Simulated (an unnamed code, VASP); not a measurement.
# Cross-check of CaSe between VASP and the unnamed code

One calculation is typed for both programs; each brings its own data sets and cutoff. How far apart do they land?

Main program and level: unnamed code; plane waves, with VASP 6.6.1 beside it; relaxation of cell and atoms at PBEsol.

The database entry behind the starting cell differs from later determinations by our own check (0.1 to 0.3 % short, probably kX units), so it need not match the best structure at ambient conditions.

### 1. The starting structure

Symmetry: Fm-3m, No. 225, cubic system. The conventional cell has a = 5.912 Å, b = 5.912 Å, c = 5.912 Å, α = 90.00°, β = 90.00°, γ = 90.00°. Ca has 6 Se at 2.96 Å nearest. Nearest to Se lie 6 Ca at 2.96 Å. Farther neighbours and most contacts between anions are not listed.

As a file:

```cif
data_structure
_symmetry_space_group_name_H-M 'P 1'
_symmetry_Int_Tables_number 1
_cell_length_a 4.1804
_cell_length_b 4.1804
_cell_length_c 4.1804
_cell_angle_alpha 60.000
_cell_angle_beta 60.000
_cell_angle_gamma 60.000
_cell_volume 51.66
loop_
_atom_site_label
_atom_site_type_symbol
_atom_site_fract_x
_atom_site_fract_y
_atom_site_fract_z
_atom_site_occupancy
Ca1 Ca 0.00000 0.00000 0.00000 1
Se2 Se 0.50000 0.50000 0.50000 1
```

### 2. The unnamed code: relaxation of cell and atoms, PBEsol

The unnamed code runs on its default PAW (the set named soft_2) files.

The relaxed volume is the usual yardstick between codes: its relative difference is about their pressure difference at one cell divided by the bulk modulus.

Input file input.yaml:

```yaml
crystal:
  lattice:
    - [0.0, 2.956, 2.956]
    - [2.956, 0.0, 2.956]
    - [2.956, 2.956, 0.0]
  atoms:
    - { symbol: Ca, position: [0.0, 0.0, 0.0] }
    - { symbol: Se, position: [0.5, 0.5, 0.5] }
hamiltonian:
  xc: pbesol
  pseudopotentials: { kind: paw }
kpoints:
  mp_grid: { grid: [10, 10, 10] }
scf:
  occupations: { method: gaussian, width: 0.05 }
relax:
  f_tol: 0.01
  max_steps: 60
  cell: { stress_tol: 0.05 }
output:
  forces: true
  stress: true
```

On the command line:

```bash
dft run input.yaml --threads 4 --pin off --max-ram 9216MiB --backend cpu --events-out ev --progress --plain --runs-dir out
```

Numbers of over 12 decimals in the logs are rounded to 6 here.

The program printed:

```text
Engine: dft, aarch64-unknown-linux-gnu
Pseudopotentials: kind: paw
Pseudopotential: Ca, paw, valence charge 10, recommended cutoff 420 eV (normal), Ca.paw
Pseudopotential: Se, paw, valence charge 16, recommended cutoff 420 eV (normal), Se.paw
Functional definition: PBEsol
  exchange = pbesol_x
  correlation = pbesol_c
Crystal: 2 atoms, lattice volume = 51.659 Å³
Basis set: ecut = 420 eV, 965 PW (Γ), exchange–correlation on 60×60×60 points (8 copies of the dense FFT grid, shifted against one another)
Bands: 17, of which v1, the nominal top of the filled ones, is band 13 counted from 1 (12 counted from 0)
Symmetry: 48 space group operations
Space group: Fm-3m (ITA 225), of the structure as read, at distance tolerance 3.7e-5 Å
k-points: 47 of 1000
Non-local potential: Ca, projectors of the file, l = 0: 3, l = 1: 2, l = 2: 2
Non-local potential: Se, projectors of the file, l = 0: 2, l = 1: 2, l = 2: 3, l = 3: 1
PAW form: soft (Blöchl's): semilocal exchange-correlation on the pseudo side does not see the compensation charge
PAW frozen core: Ca, regenerated for the run's functional, and the local potential with it (the file was generated under x = pbe(κ = 0.804, μ = 0.219515), c = pbe(β = 0.066725))
PAW frozen core: Se, regenerated for the run's functional, and the local potential with it (the file was generated under x = pbe(κ = 0.804, μ = 0.219515), c = pbe(β = 0.066725))
PAW one-centre angular grid: Ca, 110 points (default); XC on 64 Gauss nodes
PAW one-centre angular grid: Se, 590 points (default); XC on 64 Gauss nodes
Initial density: superposition of atomic densities (neutral atoms: chi_scale 0, normalization atom), corrected by the library's trained network
Initial wavefunctions: pseudopotential atomic-orbital guess
Functional: x = pbesol(κ = 0.804, μ = 0.123457), c = pbesol(β = 0.046)
SCF iter   1: F=—  HF=-7222.038053 eV  |F-HF|=—  |Δ(HF+E_count)|=         —  Δρ=2.79e-3  dr2=5.39e-3  ethr=1.77e-3  ⟨swp⟩=6.8  Hψ=4619  notcnv=0
preconditioner: auto → none  [insulator: Δε(μ)=1.895 eV  Ē_g=8.868 eV  σ=0.050 eV  W_gap=1.00  n_scr=14 (ndim 8)  ℏωp=14.6 eV  f_vac=0.000  D(μ)=0.00/eV (n_scr^D=0)  ε∞_Penn≈3.7]
SCF iter   2: F=—  HF=-7222.036013 eV  |F-HF|=—  |Δ(HF+E_count)|=   2.04e-3  Δρ=9.99e-4  dr2=3.57e-4  ethr=2.07e-5  ⟨swp⟩=2.2  Hψ=1649  notcnv=0
SCF iter   3: F=—  HF=-7222.036040 eV  |F-HF|=—  |Δ(HF+E_count)|=   2.72e-5  Δρ=3.50e-4  dr2=3.36e-5  ethr=1.37e-6  ⟨swp⟩=2.1  Hψ=1293  notcnv=0
SCF iter   4: F=—  HF=-7222.036051 eV  |F-HF|=—  |Δ(HF+E_count)|=   1.11e-5  Δρ=5.88e-5  dr2=1.12e-6  ethr=1.29e-7  ⟨swp⟩=2.0  Hψ=943  notcnv=0
SCF iter   5: F=—  HF=-7222.036051 eV  |F-HF|=—  |Δ(HF+E_count)|=   1.07e-7  Δρ=1.12e-5  dr2=1.16e-7  ethr=4.31e-9  ⟨swp⟩=2.0  Hψ=1410  notcnv=0
SCF iter   6: F=-7222.036051 eV  HF=-7222.036051 eV  |F-HF|=7.55e-11  |Δ(HF+E_count)|=   3.60e-8  Δρ=3.11e-6  dr2=3.42e-9  ethr=3.85e-10  ⟨swp⟩=4.0  Hψ=2325  notcnv=0
SCF 1 converged in 6 iterations: F = -7222.036051 eV  dr2 = 3.42e-9
  greatest PAW one-centre occupation: 1.000 electrons in one spin orbital (limit 2), on the Se atom at site 1 (counted from 0), in its partial waves of l = 2
relax step   1: F+E_penalty+E_count = -7222.03605111 eV  Δ(F+E_penalty+E_count) = +0.000e0 eV  max|allowed force component| = 1.098e-29 eV/Å  Δτ_max = 0.0000 Å  P = -1.105 GPa  Ω = 51.659 Å³  (6 SCF iters, dr2 threshold 1.00e-7 eV, accepted)
[...]
relax step   2: F+E_penalty+E_count = -7222.03956055 eV  Δ(F+E_penalty+E_count) = -3.509e-3 eV  max|allowed force component| = 3.714e-30 eV/Å  Δτ_max = 0.0000 Å  P = +0.431 GPa  Ω = 50.113 Å³  energy of the carried Pulay correction = +6.328e-5 eV  (5 SCF iters, dr2 threshold 2.00e-7 eV, accepted)
[...]
relax step   3: F+E_penalty+E_count = -7222.04008990 eV  Δ(F+E_penalty+E_count) = -5.293e-4 eV  max|allowed force component| = 7.428e-30 eV/Å  Δτ_max = 0.0000 Å  P = -0.015 GPa  Ω = 50.537 Å³  energy of the carried Pulay correction = +4.571e-5 eV  (4 SCF iters, dr2 threshold 2.00e-7 eV, accepted)
[...]
relax step   4: F+E_penalty+E_count = -7222.04004524 eV  Δ(F+E_penalty+E_count) = +4.466e-5 eV  max|allowed force component| = 4.635e-30 eV/Å  Δτ_max = 0.0000 Å  P = -0.015 GPa  Ω = 50.537 Å³  stress off target by 1.50e-2 GPa  SCF on the basis re-selected at this cell (its energy is not comparable with the rows above)  (5 SCF iters)
basis re-selected at this cell: Δ(F+E_penalty+E_count) = +4.466e-5 eV, ΔP = +0.000 GPa vs the last step (what re-selecting the basis moved, of the pressure what is left beyond the Pulay correction that the steps carried, after the strain that the cell walked since its last selection, with what the two solves' SCF thresholds leave and, on support functions, any second-order correction that the steps lacked; it is no m [...]
SCF converged after 5 iterations
Free energy (F): -7222.040045 eV
Harris-Foulkes:  -7222.040045 eV  (|F-HF|=2.73e-12)
Internal energy: -7222.040045 eV  (E = F + TS)
E sigma→0 (E₀):  -7222.040045 eV
Fermi energy:    8.184696 eV
--- Per-component energies (eV) ---
  E_band       = -506.478901
  E_kinetic    = 398.667709
  E_local      = -3175.892998  (includes V_loc(G=0)·N_el)
  E_nonlocal   = -529.167137
  E_hartree    = 1458.116299
  E_xc         = -240.755707
  E_vxc        = -270.543181  (∫ρ·V_xc dr)
  E_paw        = -2703.987503  (= ΣΔE_a)
  E_vpaw       = 154.224733  (= ΣTr[D̂ρ^β])
  E_aug_tail   = -0.000613  (compensation charges beyond the density's cutoff)
  E_ewald      = -2430.147340
  E_core_change = 1.127245  (= ΣΔE_core)
  E_smearing   = -0.000000  (= −TS)
  E_closure    = -0.000000  (closes the sum)
  Σ components = -7222.040045   (vs F -7222.040045, Δ=0.00e0)
--- Forces (eV/Å), atoms counted from 1 ---
  atom   1  Ca    -0.00000000     0.00000000     0.00000000
  atom   2  Se     0.00000000    -0.00000000     0.00000000
  max |Σ_I F_I| component: 9.66e-30 eV/Å
--- Stress (GPa, compression-positive) ---
       -0.015017       0.000000      -0.000000
       -0.000000      -0.015017      -0.000000
        0.000000      -0.000000      -0.015017
  P = ⅓ Tr σ = -0.0150 GPa (-0.150 kbar)
--- Relaxed structure (3 steps of the walk, 3 accepted, 1 SCFs on fresh bases) ---
  F+E_penalty+E_count = -7222.04004524 eV   max|allowed force component| = 4.635e-30 eV/Å   (the final SCF, on the basis selected at the relaxed cell)
  cell:  # Å, volume = 50.5373 Å³
    - [0, 2.934454, 2.934454]
    - [2.934454, 0, 2.934454]
    - [2.934454, 2.934454, 0]
  atoms:
    - { symbol: Ca, position: [0, 0, 0] }
    - { symbol: Se, position: [0.5, 0.5, 0.5] }
```

The job ended after 2.3 s (4 threads of Arm Neoverse V2, shared host; peak memory 0.36 GiB; 6.6 s of CPU time).

(Part 1 of 2 ends here.)

[Lines on the potential files, build, host, timing and source positions are cut from VASP's logs without a mark.]

[Logs are printed without paths, hosts, clocks, repeated set-up lines and the standing remarks that a program may print on its own settings, such as how far it seeks lower states.]

[Hosts, paths, dates, database ids (printed as entryN), source tags and the programs' standing remarks are cut or masked in the printed files.]
